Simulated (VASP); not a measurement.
# RbTeO3 (P1) in VASP: notebook

The runs below take RbTeO3 through single point, with PBEsol.

Program: VASP 6.6.1. These are calculated values, not measurements. Logs are shortened: lines on timing, memory, paths and dates and some standing lists are left out, and cuts for length are marked.

## 1. The cell of the first run

The typed cell holds 5 atoms: a = 4.172 Å, b = 4.172 Å, c = 4.172 Å, α = 90.00°, β = 90.00°, γ = 90.00°.

## 2. Single point, PBEsol

The input, INCAR:

```
  PREC = Accurate
  ENCUT = 520
  EDIFF = 1E-7
  ISMEAR = -1
  SIGMA = 0.1
  LREAL = F
  LASPH = T
  NELM = 60
  ALGO = Normal
  ISIF = 2
  LWAVE = F
  LCHARG = F
  GGA = PS
  NBANDS = 24
```

The input, KPOINTS:

```
regular mesh
0
Gamma
  5 5 5
```

The input, POSCAR:

```
RbTeO3
1.0
    4.1723400000      0.0000000000      0.0000000000
    0.0000000000      4.1723400000      0.0000000000
    0.0000000000      0.0000000000      4.1723400000
Rb Te O
1 1 3
Direct
   -0.0052308434      0.0122306127      0.0036544134
    0.4849157965      0.4582788925      0.5153217634
    0.5189089242      0.4745978214      0.0275026426
    0.4927876079      0.0441454050      0.5100968659
   -0.0056351383      0.5207657212      0.5018644146
```

Potentials or basis: VASP PAW PBE potentials, release 64 (Rb_sv, Te, O).

On the command line:

```sh
$ cat potpaw_PBE.64/Rb_sv/POTCAR potpaw_PBE.64/Te/POTCAR potpaw_PBE.64/O/POTCAR > POTCAR
$ mpirun -np 1 vasp_std > vasp.out
```

OUTCAR:

```text
PREC = Accurate
   ENCUT = 520
   EDIFF = 1E-7
   ISMEAR = -1
   LREAL = F
   LASPH = T
   NELM = 60
   ISIF = 2
   GGA = PS

 ion  position               nearest neighbor table
   1  0.995  0.012  0.004-   3 2.77   3 2.92   5 2.92   4 2.93   5 2.93   4 2.94   4 2.97   5 2.97
                             4 2.98   5 2.98   3 3.00   3 3.13   2 3.43   2 3.48   2 3.49   2 3.54
   2  0.485  0.458  0.515-   4 1.73   3 2.04   5 2.06   5 2.14   3 2.14   4 2.44   1 3.43   1 3.48
                             1 3.49   1 3.54   1 3.70   1 3.74   1 3.75   1 3.80
   3  0.519  0.475  0.028-   2 2.04   2 2.14   1 2.77   1 2.92   1 3.00   1 3.13
   4  0.493  0.044  0.510-   2 1.73   2 2.44   1 2.93   1 2.94   1 2.97   1 2.98
   5  0.994  0.521  0.502-   2 2.06   2 2.14   1 2.92   1 2.93   1 2.97   1 2.98

  LATTYP: Found a simple cubic cell.
 ALAT       =     4.1723400000

  Lattice vectors:

 A1 = (   4.1723400000,   0.0000000000,   0.0000000000)
 A2 = (   0.0000000000,   4.1723400000,   0.0000000000)
 A3 = (   0.0000000000,   0.0000000000,   4.1723400000)

Analysis of symmetry for initial positions (statically):
=====================================================================
 Subroutine PRICEL returns:
 Original cell was already a primitive cell.

 Routine SETGRP: Setting up the symmetry group for a
 simple cubic supercell.

 Subroutine GETGRP returns: Found  1 space group operations
 (whereof  1 operations were pure point group operations)
 out of a pool of 48 trial point group operations.

The static configuration has the point symmetry C_1 .

Analysis of symmetry for dynamics (positions and initial velocities):
=====================================================================
 Subroutine PRICEL returns:
 Original cell was already a primitive cell.

 Routine SETGRP: Setting up the symmetry group for a
 simple cubic supercell.

 Subroutine GETGRP returns: Found  1 space group operations
 (whereof  1 operations were pure point group operations)
 out of a pool of 48 trial point group operations.

The dynamic configuration has the point symmetry C_1 .

 Subroutine INISYM returns: Found  1 space group operations
 (whereof  1 operations are pure point group operations),
 and found     1 'primitive' translations

----------------------------------------------------------------------------------------

                                     Primitive cell

  volume of cell :      72.6339

  direct lattice vectors                    reciprocal lattice vectors
     4.172340000  0.000000000  0.000000000     0.239673660  0.000000000  0.000000000
     0.000000000  4.172340000  0.000000000     0.000000000  0.239673660  0.000000000
     0.000000000  0.000000000  4.172340000     0.000000000  0.000000000  0.239673660

  length of vectors
     4.172340000  4.172340000  4.172340000     0.239673660  0.239673660  0.239673660

  position of ions in fractional coordinates (direct lattice)
     0.994769157  0.012230613  0.003654413
     0.484915796  0.458278892  0.515321763
     0.518908924  0.474597821  0.027502643
     0.492787608  0.044145405  0.510096866
     0.994364862  0.520765721  0.501864415

  ion indices of the primitive-cell ions
   primitive index   ion index
                 1           1
                 2           2
                 3           3
                 4           4
                 5           5

----------------------------------------------------------------------------------------

 KPOINTS: regular mesh

Automatic generation of k-mesh.
 Grid dimensions read from file:
 generate k-points for:    5    5    5

 Generating k-lattice:

  Cartesian coordinates                     Fractional coordinates (reciprocal lattice)
     0.047934732  0.000000000  0.000000000     0.200000000  0.000000000  0.000000000
     0.000000000  0.047934732  0.000000000     0.000000000  0.200000000  0.000000000
     0.000000000  0.000000000  0.047934732     0.000000000  0.000000000  0.200000000

  Length of vectors
     0.047934732  0.047934732  0.047934732

  Shift w.r.t. Gamma in fractional coordinates (k-lattice)
     0.000000000  0.000000000  0.000000000

 Subroutine IBZKPT returns following result:
 ===========================================

 Found     63 irreducible k-points:

 Following reciprocal coordinates:
            Coordinates               Weight
  0.000000  0.000000  0.000000      1.000000
  0.200000  0.000000  0.000000      2.000000
  0.000000  0.200000  0.000000      2.000000
  0.000000  0.000000  0.200000      2.000000
  0.400000  0.000000  0.000000      2.000000
  0.000000  0.400000  0.000000      2.000000
[... 16 lines left out ...]
  0.000000 -0.200000  0.400000      2.000000
  0.400000 -0.200000  0.000000      2.000000
 [... further k-points ...]
   k-points           NKPTS =     63   k-points in BZ     NKDIM =     63   number of bands    NBANDS=     24
   number of dos      NEDOS =    301   number of ions     NIONS =      5
   total plane-waves  NPLWV =  32768
   dimension x,y,z NGX =    32 NGY =   32 NGZ =   32
   dimension x,y,z NGXF=    64 NGYF=   64 NGZF=   64
   ions per type =               1   1   3
   NGX,Y,Z   is equivalent  to a cutoff of  12.75, 12.75, 12.75 a.u.
   NGXF,Y,Z  is equivalent  to a cutoff of  25.50, 25.50, 25.50 a.u.
 SYSTEM =  unknown system
   PREC   = accura    normal or accurate (medium, high low for compatibility)
   ISTART =      0    job   : 0-new  1-cont  2-samecut
   ICHARG =      2    charge: 1-file 2-atom 10-const
   ISPIN  =      1    spin polarized calculation?
   LNONCOLLINEAR =      F non collinear calculations
   LSORBIT =      F    spin-orbit coupling
   LASPH  =      T    aspherical Exc in radial PAW
   ENCUT  =  520.0 eV  38.22 Ry    6.18 a.u.   7.76  7.76  7.76*2*pi/ulx,y,z
   NELM   =     60;   NELMIN=  2; NELMDL= -5     # of ELM steps
   EDIFF  = 0.1E-06   stopping-criterion for ELM
   LREAL  =      F    real-space projection
   EDIFFG = 0.1E-05   stopping-criterion for IOM
   NSW    =      0    number of steps for IOM
   IBRION =     -1    ionic relax: 0-MD 1-quasi-New 2-CG
   NFREE  =      0    steps in history (QN), initial steepest desc. (CG)
   ISIF   =      2    stress and relaxation
   ISYM   =      2    0-nonsym 1-usesym 2-fastsym
   POTIM  = 0.5000    time-step for ionic-motion
   TEBEG  =    0.0;   TEEND  =   0.0 temperature during run
   PSTRESS=    0.0 pullay stress
   NELECT =      33.0000    total number of electrons
   NUPDOWN=      -1.0000    fix difference up-down
   EMIN   =  10.00;   EMAX   =-10.00  energy-range for DOS
   EFERMI =   0.00;   METHOD = LEGACY
   ISMEAR =    -1;   SIGMA  =   0.10  broadening in eV -4-tet -1-fermi 0-gaus
   EFERMI_NEDOS =   21; number of points for ismear=-14 and -15
   IALGO  =     38    algorithm
   IMIX   =      4    mixing-type and parameters
     AMIX     =   0.40;   BMIX     =  1.00
     AMIX_MAG =   1.60;   BMIX_MAG =  1.00
  volume/ion in A,a.u.               =      14.53        98.03
  Fermi-wavevector in a.u.,A,eV,Ry     =   1.258538  2.378293 21.550523  1.583919
  Thomas-Fermi vector in A             =   2.392143
   LORBIT       =      0    0 simple, 1 ext, 2 COOP (PROOUT), +10 PAW based schemes
   GGA     = PS    functional components
   LHFCALC =     F    Hartree Fock is set to
   AEXX    =    0.0000 exact exchange contribution
   IVDW    =     0    specifies the selected vdW correction
   LEPSILON=     F    determine dielectric tensor
   LRPA    =     F    only Hartree local field effects (RPA)
 non-spin polarized calculation
  energy-cutoff  :      520.00
  volume of cell :       72.63
 maximum number of plane-waves:      1961
   NGX = 15   NGY = 15   NGZ = 15

 number of electron      32.9999998 magnetization

 Free energy of the ion-electron system (eV)
  ---------------------------------------------------
  ext. energy  EPLUGINS =         0.00000000
  ---------------------------------------------------
  free energy    TOTEN  =       -25.92689568 eV

  energy without entropy =      -25.89307838  energy(sigma->0) =      -25.90998703

 E-fermi :   4.0025     XC(G=0): -10.5986

 val. band max:        3.9868142032   @ k =   0.4000  -0.2000   0.0000
 cond. band min:       4.0034479980   @ k =  -0.2000   0.2000   0.4000
 fundamental gap:      0.0166337947
 Fermi energy:         4.0025078371

 k-point     1 :       0.0000    0.0000    0.0000
  band No.  band energies     occupation
      1     -20.5309      2.00000
      2     -16.1733      2.00000
      3     -13.3487      2.00000
      4     -12.7529      2.00000
      5      -5.0668      2.00000
      6      -5.0584      2.00000
[... 16 lines left out ...]
     23      12.2396      0.00000
     24      12.9981      0.00000

 k-point     2 :       0.2000    0.0000    0.0000
  band No.  band energies     occupation
      1     -20.5097      2.00000
      2     -16.1049      2.00000
      3     -13.3882      2.00000
      4     -12.9055      2.00000
      5      -5.0120      2.00000
      6      -4.9408      2.00000
[... 16 lines left out ...]
     23      12.3836      0.00000
     24      12.7629      0.00000

 k-point     3 :       0.0000    0.2000    0.0000
  band No.  band energies     occupation
      1     -20.5120      2.00000
      2     -16.0889      2.00000
      3     -13.5600      2.00000
      4     -12.7432      2.00000
      5      -4.9805      2.00000
      6      -4.9528      2.00000
[... 16 lines left out ...]
     23      12.5417      0.00000
     24      12.9707      0.00000

 k-point     4 :       0.0000    0.0000    0.2000
  band No.  band energies     occupation
      1     -20.5100      2.00000
      2     -16.0956      2.00000
      3     -13.3789      2.00000
      4     -12.9407      2.00000
      5      -4.9702      2.00000
      6      -4.9414      2.00000
[... 16 lines left out ...]
     23      12.4951      0.00000
     24      12.6718      0.00000

 k-point     5 :       0.4000    0.0000    0.0000
  band No.  band energies     occupation
      1     -20.4749      2.00000
      2     -15.9758      2.00000
      3     -13.5399      2.00000
      4     -13.0754      2.00000
      5      -5.1194      2.00000
      6      -4.7526      2.00000
[... 16 lines left out ...]
     23      13.2101      0.00000
     24      13.4648      0.00000

 k-point     6 :       0.0000    0.4000    0.0000
  band No.  band energies     occupation
      1     -20.4811      2.00000
      2     -15.9202      2.00000
      3     -13.9243      2.00000
      4     -12.7299      2.00000
      5      -4.9583      2.00000
      6      -4.7540      2.00000
[... 16 lines left out ...]
     23      13.1740      0.00000
     24      13.7019      0.00000
[... 379 lines left out ...]
 k-point    21 :      -0.2000    0.0000    0.4000
  band No.  band energies     occupation
      1     -20.4628      2.00000
      2     -15.8330      2.00000
      3     -13.5545      2.00000
      4     -13.2874      2.00000
      5      -6.1293      2.00000
      6      -4.8044      2.00000
[... 16 lines left out ...]
     23      13.5022      0.00000
     24      13.7729      0.00000

 k-point    22 :       0.4000    0.0000    0.2000
  band No.  band energies     occupation
      1     -20.4623      2.00000
      2     -15.8534      2.00000
      3     -13.5553      2.00000
      4     -13.2418      2.00000
      5      -6.1351      2.00000
      6      -4.8085      2.00000
[... 16 lines left out ...]
     23      13.2115      0.00000
     24      13.5590      0.00000

 k-point    23 :       0.0000   -0.2000    0.4000
  band No.  band energies     occupation
      1     -20.4635      2.00000
      2     -15.8406      2.00000
      3     -13.5974      2.00000
      4     -13.2463      2.00000
      5      -5.9920      2.00000
      6      -4.7671      2.00000
[... 16 lines left out ...]
     23      13.4091      0.00000
     24      13.5172      0.00000

 k-point    24 :       0.4000   -0.2000    0.0000
  band No.  band energies     occupation
      1     -20.4627      2.00000
      2     -15.8765      2.00000
      3     -13.5875      2.00000
      4     -13.1767      2.00000
      5      -6.0043      2.00000
      6      -4.7747      2.00000
[... 16 lines left out ...]
     23      13.2866      0.00000
     24      13.4093      0.00000

 [... further k-points ...]
[... 5 lines left out ...]
  --------------------------------------------------------------------------------------
  -------------------------------------------------------------------------------------
  Total       -1.6334341     11.5712065     -1.0520073     -0.0984245     -0.2079903      0.0395105
  in kB      -36.0307348    255.2408330    -23.2054636     -2.1710748     -4.5879075      0.8715339
  external PRESSURE =      65.3348782 kB  Pullay stress =       0.0000000 kB

 VOLUME and BASIS-vectors are now :
 -----------------------------------------------------------------------------
  energy-cutoff  :      520.00
  volume of cell :       72.63
      direct lattice vectors                 reciprocal lattice vectors
     4.172340000  0.000000000  0.000000000     0.239673660  0.000000000  0.000000000
     0.000000000  4.172340000  0.000000000     0.000000000  0.239673660  0.000000000
     0.000000000  0.000000000  4.172340000     0.000000000  0.000000000  0.239673660

 POSITION                                       TOTAL-FORCE (eV/Angst)
 -----------------------------------------------------------------------------------
      4.15052      0.05103      0.01525         0.020518     -0.564760      0.137698
      2.02323      1.91210      2.15010         0.099546      5.370184     -0.215287
      2.16506      1.98018      0.11475        -0.400886      0.514787     -0.304864
      2.05608      0.18419      2.12830         0.038525     -5.187084      0.126060
      4.14883      2.17281      2.09395         0.242297     -0.133126      0.256393
 -----------------------------------------------------------------------------------
    total drift:                               -0.000103      0.000664     -0.000055

  FREE ENERGIE OF THE ION-ELECTRON SYSTEM (eV)
  ---------------------------------------------------
  free  energy   TOTEN  =       -25.9268956763 eV

  energy  without entropy=      -25.8930783838  energy(sigma->0) =      -25.90998703
```

Wall time 81 s (1 thread of Intel Xeon Platinum 8488C (Sapphire Rapids), shared host); peak memory 0.24 GiB.

What came out:

* Free energy: -25.9269 eV
* Pressure: 6.5 GPa
* Largest force: 5.375 eV/Å
* Band gap on the k mesh: zero (an odd number of electrons rules out a gap without spin polarisation)

Forces on the atoms (eV/Å):
```
Rb   0.021 -0.565  0.138
Te   0.100  5.370 -0.215
O   -0.401  0.515 -0.305
O    0.039 -5.187  0.126
O    0.242 -0.133  0.256
```

Caveat: the stress differs along the axes, from -4 to 26 GPa; the PAW data sets were made with another functional, which shifts forces and pressure a little; spin-orbit coupling is left out, which moves the levels of the heavy elements; an odd number of electrons without spin polarisation forces a metal; a magnetic or distorted state may lie lower.

(Part 1 of 2 ends here.)

The gap in the log of VASP goes by the Fermi energy; the results here count the filled bands.